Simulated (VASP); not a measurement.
# Cu3AsS4 (Enargite) (Pmn2_1) in VASP: a series of runs

The runs below take Cu3AsS4 (Enargite) through relaxation of cell and atoms, with PBEsol.

Program: VASP 6.6.1. These are calculated values, not measurements. Logs are shortened: lines on timing, memory, paths and dates and some standing lists are left out, and cuts for length are marked.

**1. The structure**

The structure is orthorhombic, space group Pmn2_1 (No. 31). Conventional cell: a = 7.430 Å, b = 6.460 Å, c = 6.180 Å, α = 90.00°, β = 90.00°, γ = 90.00°. Cu (site symmetry m) has 4 S at 2.32 to 2.33 Å as nearest neighbours. Cu (site symmetry 1) has 4 S at 2.31 to 2.33 Å as nearest neighbours. As (site symmetry m) is surrounded by 4 S at 2.21 to 2.23 Å. Around S (site symmetry m) lie 1 As at 2.23 Å and 3 Cu at 2.31 to 2.33 Å. Around S (site symmetry m) lie 1 As at 2.21 Å and 3 Cu at 2.32 Å. S (site symmetry 1) has 1 As at 2.22 Å and 3 Cu at 2.31 to 2.33 Å as nearest neighbours.

**2. Relaxation of cell and atoms, PBEsol**

Contents of INCAR:

```
SYSTEM = Cu3AsS4
PREC = Accurate
ENCUT = 600
EDIFF = 1E-6
ISMEAR = 1
SIGMA = 0.1
LREAL = .FALSE.
LASPH = .TRUE.
NELM = 80
ALGO = Normal
ISIF = 3
LWAVE = .FALSE.
LCHARG = .FALSE.
GGA = PS
IBRION = 2
NSW = 90
EDIFFG = -0.01
KPAR = 8
```

Contents of KPOINTS:

```
regular mesh
0
G
  6 6 6
  0 0 0
```

Contents of POSCAR:

```
Cu3AsS4
1.0
    7.4300000000      0.0000000000      0.0000000000
    0.0000000000      6.4600000000      0.0000000000
    0.0000000000      0.0000000000      6.1800000000
Cu As S
6 2 8
Direct
    0.0000000000      0.1650000000      0.5000000000
    0.5000000000      0.8350000000      0.0000000000
    0.7550000000      0.3330000000      0.9900000000
    0.7450000000      0.6670000000      0.4900000000
    0.2550000000      0.6670000000      0.4900000000
    0.2450000000      0.3330000000      0.9900000000
    0.0000000000      0.8200000000      0.0000000000
    0.5000000000      0.1800000000      0.5000000000
    0.0000000000      0.8300000000      0.3600000000
    0.5000000000      0.1700000000      0.8600000000
    0.0000000000      0.1400000000      0.8750000000
    0.5000000000      0.8600000000      0.3750000000
    0.7450000000      0.3300000000      0.3670000000
    0.7550000000      0.6700000000      0.8670000000
    0.2450000000      0.6700000000      0.8670000000
    0.2550000000      0.3300000000      0.3670000000
```

Potentials or basis: VASP PAW PBE potentials, release 64 (Cu, As, S).

Launch:

```console
$ cat potpaw_PBE.64/Cu/POTCAR potpaw_PBE.64/As/POTCAR potpaw_PBE.64/S/POTCAR > POTCAR
$ mpirun -np 8 vasp_std > vasp.out
```

OUTCAR:

```text
SYSTEM = Cu3AsS4
   PREC = Accurate
   ENCUT = 600
   EDIFF = 1E-6
   ISMEAR = 1
   LREAL = .FALSE.
   LASPH = .TRUE.
   NELM = 80
   ISIF = 3
   GGA = PS
   IBRION = 2
   NSW = 90
   EDIFFG = -0.01

 ion  position               nearest neighbor table
   1  0.000  0.165  0.500-  11 2.32  13 2.32  16 2.32   9 2.33
   2  0.500  0.835  0.000-  12 2.32  14 2.32  15 2.32  10 2.33
   3  0.755  0.333  0.990-  14 2.31  10 2.31  11 2.32  13 2.33
   4  0.745  0.667  0.490-  13 2.31   9 2.31  12 2.32  14 2.33
   5  0.255  0.667  0.490-  16 2.31   9 2.31  12 2.32  15 2.33
   6  0.245  0.333  0.990-  15 2.31  10 2.31  11 2.32  16 2.33
[... 8 lines left out ...]
  15  0.245  0.670  0.867-   7 2.22   6 2.31   2 2.32   5 2.33
  16  0.255  0.330  0.367-   8 2.22   5 2.31   1 2.32   6 2.33

  LATTYP: Found a simple orthorhombic cell.
 ALAT       =     6.1800000000
 B/A-ratio  =     1.0453074434
 C/A-ratio  =     1.2022653722

  Lattice vectors:

 A1 = (   0.0000000000,   0.0000000000,  -6.1800000000)
 A2 = (   0.0000000000,   6.4600000000,   0.0000000000)
 A3 = (   7.4300000000,   0.0000000000,   0.0000000000)

Analysis of symmetry for initial positions (statically):
=====================================================================
 Subroutine PRICEL returns:
 Original cell was already a primitive cell.

 Routine SETGRP: Setting up the symmetry group for a
 simple orthorhombic supercell.

 Subroutine GETGRP returns: Found  4 space group operations
 (whereof  2 operations were pure point group operations)
 out of a pool of  8 trial point group operations.

The static configuration has the point symmetry C_1h.
 The point group associated with its full space group is C_2v.

Analysis of symmetry for dynamics (positions and initial velocities):
=====================================================================
 Subroutine PRICEL returns:
 Original cell was already a primitive cell.

 Routine SETGRP: Setting up the symmetry group for a
 simple orthorhombic supercell.

 Subroutine GETGRP returns: Found  4 space group operations
 (whereof  2 operations were pure point group operations)
 out of a pool of  8 trial point group operations.

The dynamic configuration has the point symmetry C_1h.
 The point group associated with its full space group is C_2v.

 Subroutine INISYM returns: Found  4 space group operations
 (whereof  2 operations are pure point group operations),
 and found     1 'primitive' translations

----------------------------------------------------------------------------------------

                                     Primitive cell

  volume of cell :     296.6264

  direct lattice vectors                    reciprocal lattice vectors
     7.430000000  0.000000000  0.000000000     0.134589502  0.000000000  0.000000000
     0.000000000  6.460000000  0.000000000     0.000000000  0.154798762  0.000000000
     0.000000000  0.000000000  6.180000000     0.000000000  0.000000000  0.161812298

  length of vectors
     7.430000000  6.460000000  6.180000000     0.134589502  0.154798762  0.161812298

  position of ions in fractional coordinates (direct lattice)
     0.000000000  0.165000000  0.500000000
     0.500000000  0.835000000  0.000000000
     0.755000000  0.333000000  0.990000000
     0.745000000  0.667000000  0.490000000
     0.255000000  0.667000000  0.490000000
     0.245000000  0.333000000  0.990000000
[... 8 lines left out ...]
     0.245000000  0.670000000  0.867000000
     0.255000000  0.330000000  0.367000000

  ion indices of the primitive-cell ions
   primitive index   ion index
                 1           1
                 2           2
                 3           3
                 4           4
                 5           5
                 6           6
[... 8 lines left out ...]
                15          15
                16          16

----------------------------------------------------------------------------------------

 KPOINTS: regular mesh

Automatic generation of k-mesh.
 Grid dimensions read from file:
 generate k-points for:    6    6    6

 Generating k-lattice:

  Cartesian coordinates                     Fractional coordinates (reciprocal lattice)
     0.022431584  0.000000000  0.000000000     0.166666667  0.000000000  0.000000000
     0.000000000  0.025799794  0.000000000     0.000000000  0.166666667  0.000000000
     0.000000000  0.000000000  0.026968716     0.000000000  0.000000000  0.166666667

  Length of vectors
     0.022431584  0.025799794  0.026968716

  Shift w.r.t. Gamma in fractional coordinates (k-lattice)
     0.000000000  0.000000000  0.000000000

 Subroutine IBZKPT returns following result:
 ===========================================

 Found     64 irreducible k-points:

 Following reciprocal coordinates:
            Coordinates               Weight
  0.000000  0.000000  0.000000      1.000000
  0.166667  0.000000  0.000000      2.000000
  0.333333  0.000000  0.000000      2.000000
  0.500000  0.000000  0.000000      1.000000
  0.000000  0.166667  0.000000      2.000000
  0.166667  0.166667  0.000000      4.000000
[... 16 lines left out ...]
  0.333333  0.166667  0.166667      8.000000
  0.500000  0.166667  0.166667      4.000000
 [... further k-points ...]
   k-points           NKPTS =     64   k-points in BZ     NKDIM =     64   number of bands    NBANDS=     74
   number of dos      NEDOS =    301   number of ions     NIONS =     16
   total plane-waves  NPLWV = 162000
   dimension x,y,z NGX =    60 NGY =   54 NGZ =   50
   dimension x,y,z NGXF=   120 NGYF=  108 NGZF=  100
   ions per type =               6   2   8
   NGX,Y,Z   is equivalent  to a cutoff of  13.42, 13.90, 13.45 a.u.
   NGXF,Y,Z  is equivalent  to a cutoff of  26.85, 27.79, 26.90 a.u.
 SYSTEM =  Cu3AsS4
   PREC   = accura    normal or accurate (medium, high low for compatibility)
   ISTART =      0    job   : 0-new  1-cont  2-samecut
   ICHARG =      2    charge: 1-file 2-atom 10-const
   ISPIN  =      1    spin polarized calculation?
   LNONCOLLINEAR =      F non collinear calculations
   LSORBIT =      F    spin-orbit coupling
   LASPH  =      T    aspherical Exc in radial PAW
   ENCUT  =  600.0 eV  44.10 Ry    6.64 a.u.  14.84 12.90 12.34*2*pi/ulx,y,z
   NELM   =     80;   NELMIN=  2; NELMDL= -5     # of ELM steps
   EDIFF  = 0.1E-05   stopping-criterion for ELM
   LREAL  =      F    real-space projection
   EDIFFG = -.1E-01   stopping-criterion for IOM
   NSW    =     90    number of steps for IOM
   IBRION =      2    ionic relax: 0-MD 1-quasi-New 2-CG
   NFREE  =      1    steps in history (QN), initial steepest desc. (CG)
   ISIF   =      3    stress and relaxation
   ISYM   =      2    0-nonsym 1-usesym 2-fastsym
   POTIM  = 0.5000    time-step for ionic-motion
   TEBEG  =    0.0;   TEEND  =   0.0 temperature during run
   PSTRESS=    0.0 pullay stress
   NELECT =     124.0000    total number of electrons
   NUPDOWN=      -1.0000    fix difference up-down
   EMIN   =  10.00;   EMAX   =-10.00  energy-range for DOS
   EFERMI =   0.00;   METHOD = LEGACY
   ISMEAR =     1;   SIGMA  =   0.10  broadening in eV -4-tet -1-fermi 0-gaus
   EFERMI_NEDOS =   21; number of points for ismear=-14 and -15
   IALGO  =     38    algorithm
   IMIX   =      4    mixing-type and parameters
     AMIX     =   0.40;   BMIX     =  1.00
     AMIX_MAG =   1.60;   BMIX_MAG =  1.00
  volume/ion in A,a.u.               =      18.54       125.11
  Fermi-wavevector in a.u.,A,eV,Ry     =   1.224087  2.313188 20.386805  1.498388
  Thomas-Fermi vector in A             =   2.359174
   LORBIT       =      0    0 simple, 1 ext, 2 COOP (PROOUT), +10 PAW based schemes
   GGA     = PS    functional components
   LHFCALC =     F    Hartree Fock is set to
   AEXX    =    0.0000 exact exchange contribution
   IVDW    =     0    specifies the selected vdW correction
   LEPSILON=     F    determine dielectric tensor
   LRPA    =     F    only Hartree local field effects (RPA)
 conjugate gradient relaxation of ions
 non-spin polarized calculation
 Methfessel and Paxton  Order N= 1 SIGMA  =   0.10
  energy-cutoff  :      600.00
  volume of cell :      296.63
 maximum number of plane-waves:      9944
 NGX is ok and might be reduce to    60
   NGX = 29   NGY = 25   NGZ = 25

--------------------------------------- Ionic step        1  -------------------------------------------

 number of electron     124.0000008 magnetization

 Free energy of the ion-electron system (eV)
  ---------------------------------------------------
  ext. energy  EPLUGINS =         0.00000000
  ---------------------------------------------------
  free energy    TOTEN  =       -74.43820265 eV

  energy without entropy =      -74.43934821  energy(sigma->0) =      -74.43858450

------------------------ aborting loop because EDIFF is reached ----------------------------------------

  FORCE on cell =-STRESS in cart. coord.  units (eV):
  Direction    XX          YY          ZZ          XY          YZ          ZX
  --------------------------------------------------------------------------------------
  -------------------------------------------------------------------------------------
  Total       -4.0690337     -4.4428847     -5.4443443      0.0000000      0.0000000      0.0000000
  in kB      -21.9781973    -23.9974897    -29.4067045      0.0000000      0.0000000      0.0000000
  external PRESSURE =     -25.1274638 kB  Pullay stress =       0.0000000 kB
[... 131 lines left out ...]
  FREE ENERGIE OF THE ION-ELECTRON SYSTEM (eV)
  ---------------------------------------------------
  free  energy   TOTEN  =       -74.7797049978 eV

  energy  without entropy=      -74.7805541975  energy(sigma->0) =      -74.77998806

[... ionic steps 4 to 17 ...]

--------------------------------------- Ionic step       18  -------------------------------------------

 number of electron     124.0000001 magnetization

------------------------ aborting loop because EDIFF is reached ----------------------------------------

  FORCE on cell =-STRESS in cart. coord.  units (eV):
  Direction    XX          YY          ZZ          XY          YZ          ZX
  --------------------------------------------------------------------------------------
  -------------------------------------------------------------------------------------
  Total        0.1726050      0.1578792      0.1976032      0.0000000      0.0000000      0.0000000
  in kB        0.9744345      0.8913004      1.1155603      0.0000000      0.0000000      0.0000000
  external PRESSURE =       0.9937651 kB  Pullay stress =       0.0000000 kB
[... 85 lines left out ...]
  energy  without entropy=      -74.8871357248  energy(sigma->0) =      -74.88620516

--------------------------------------- Ionic step       20  -------------------------------------------

 number of electron     124.0000003 magnetization

 Free energy of the ion-electron system (eV)
  ---------------------------------------------------
  ext. energy  EPLUGINS =         0.00000000
  ---------------------------------------------------
  free energy    TOTEN  =       -74.88584153 eV

  energy without entropy =      -74.88723734  energy(sigma->0) =      -74.88630680

 E-fermi :   5.5016     XC(G=0): -10.3694

 val. band max:        5.4842929095   @ k =   0.0000   0.0000   0.0000
 cond. band min:       5.5205966487   @ k =   0.0000   0.0000   0.3333
 fundamental gap:      0.0363037392
 Fermi energy:         5.5016149405

 k-point     1 :       0.0000    0.0000    0.0000
  band No.  band energies     occupation
      1     -10.5970      2.00000
      2     -10.0743      2.00000
      3      -8.4333      2.00000
      4      -8.4124      2.00000
      5      -8.3669      2.00000
      6      -8.0855      2.00000
[... 1837 lines left out ...]
     73      10.1763      0.00000
     74      10.3024      0.00000

 [... further k-points ...]

------------------------ aborting loop because EDIFF is reached ----------------------------------------

  FORCE on cell =-STRESS in cart. coord.  units (eV):
  Direction    XX          YY          ZZ          XY          YZ          ZX
  --------------------------------------------------------------------------------------
  -------------------------------------------------------------------------------------
  Total        0.0653052      0.0551040      0.0720885      0.0000000      0.0000000      0.0000000
  in kB        0.3683743      0.3108315      0.4066379      0.0000000      0.0000000      0.0000000
  external PRESSURE =       0.3619479 kB  Pullay stress =       0.0000000 kB
[... 31 lines left out ...]
  FREE ENERGIE OF THE ION-ELECTRON SYSTEM (eV)
  ---------------------------------------------------
  free  energy   TOTEN  =       -74.8858415334 eV

  energy  without entropy=      -74.8872373406  energy(sigma->0) =      -74.88630680

 reached required accuracy - stopping structural energy minimisation
```

It took 44 min on 8 MPI ranks of AMD EPYC 9R45 (Zen 5), shared host; peak memory 1.3 GiB.

Results:

```
Free energy                            : -74.8858 eV
Relaxed volume                         : 17.75 Å³/atom
Relaxed cell                           : a = 7.332 Å, b = 6.363 Å, c = 6.089 Å, α = 90.00°, β = 90.00°, γ = 90.00°
Space group after relaxing (to 0.05 Å) : Pmn2_1 (No. 31)
Energy gained by relaxing              : 28.0 meV/atom
Ionic steps                            : 20
Pressure after relaxing                : 0.0 GPa
Largest force after relaxing           : 0.009 eV/Å
Band gap on the k mesh                 : 0.04 eV, indirect (least direct gap 0.04 eV)
```

Forces on the atoms (eV/Å):
```
Cu   0.000 -0.002 -0.008
Cu   0.000  0.002 -0.008
Cu   0.008  0.001 -0.003
Cu  -0.008 -0.001 -0.003
Cu   0.008 -0.001 -0.003
Cu  -0.008  0.001 -0.003
As   0.000  0.004 -0.004
As   0.000 -0.004 -0.004
S    0.000 -0.006  0.006
S    0.000  0.006  0.006
S    0.000 -0.003 -0.002
S    0.000  0.003 -0.002
S    0.000 -0.004  0.007
S    0.000  0.004  0.007
S    0.000  0.004  0.007
S    0.000 -0.004  0.007
```

The path:
| step | energy change (eV) | largest force (eV/Å) | pressure (GPa) | volume (Å³) |
| --- | --- | --- | --- | --- |
| 1 | 0.0000 | 1.0752 | -2.51 | 296.63 |
| 2 | -0.3217 | 0.5809 | 0.33 | 284.32 |
| 3 | -0.3415 | 0.4063 | 1.42 | 280.32 |
| 4 | -0.4103 | 0.1550 | 0.12 | 284.02 |
| 5 | -0.4111 | 0.1533 | 0.04 | 284.43 |
| 6 | -0.4111 | 0.1632 | -0.04 | 284.54 |
| 7 | -0.4215 | 0.1251 | -0.11 | 284.70 |
| 8 | -0.4318 | 0.1147 | -0.19 | 285.02 |
| 9 | -0.4398 | 0.0842 | -0.04 | 284.41 |
| 10 | -0.4431 | 0.0929 | 0.15 | 283.73 |
| 11 | -0.4459 | 0.0392 | 0.07 | 284.10 |
| 12 | -0.4465 | 0.0428 | 0.00 | 284.37 |
| 13 | -0.4470 | 0.0237 | -0.05 | 284.46 |
| 14 | -0.4472 | 0.0245 | -0.06 | 284.55 |
| 15 | -0.4475 | 0.0234 | -0.05 | 284.22 |
| 16 | -0.4474 | 0.0316 | 0.07 | 284.04 |
| 17 | -0.4475 | 0.0270 | -0.04 | 284.14 |
| 18 | -0.4475 | 0.0093 | 0.10 | 283.80 |
| 19 | -0.4475 | 0.0129 | 0.10 | 283.98 |
| 20 | -0.4476 | 0.0086 | 0.04 | 284.03 |

Final structure:
```cif
data_structure
_symmetry_space_group_name_H-M 'P 1'
_symmetry_Int_Tables_number 1
_cell_length_a 7.3317
_cell_length_b 6.3628
_cell_length_c 6.0885
_cell_angle_alpha 90.000
_cell_angle_beta 90.000
_cell_angle_gamma 90.000
_cell_volume 284.03
loop_
_atom_site_label
_atom_site_type_symbol
_atom_site_fract_x
_atom_site_fract_y
_atom_site_fract_z
_atom_site_occupancy
Cu1 Cu 0.00000 0.16081 0.49455 1
Cu2 Cu 0.50000 0.83919 0.99455 1
Cu3 Cu 0.75021 0.32772 0.99896 1
Cu4 Cu 0.74979 0.67228 0.49896 1
Cu5 Cu 0.25021 0.67228 0.49896 1
Cu6 Cu 0.24979 0.32772 0.99896 1
As1 As 0.00000 0.83005 0.99215 1
As2 As 0.50000 0.16995 0.49215 1
S1 S 0.00000 0.82835 0.36335 1
S2 S 0.50000 0.17165 0.86335 1
S3 S 0.00000 0.16208 0.86522 1
S4 S 0.50000 0.83792 0.36522 1
S5 S 0.75197 0.33959 0.36790 1
S6 S 0.74803 0.66041 0.86790 1
S7 S 0.25197 0.66041 0.86790 1
S8 S 0.24803 0.33959 0.36790 1
```

Caveat: the PAW data sets were made with another functional, which shifts forces and pressure a little.

(Part 1 of 2 ends here.)
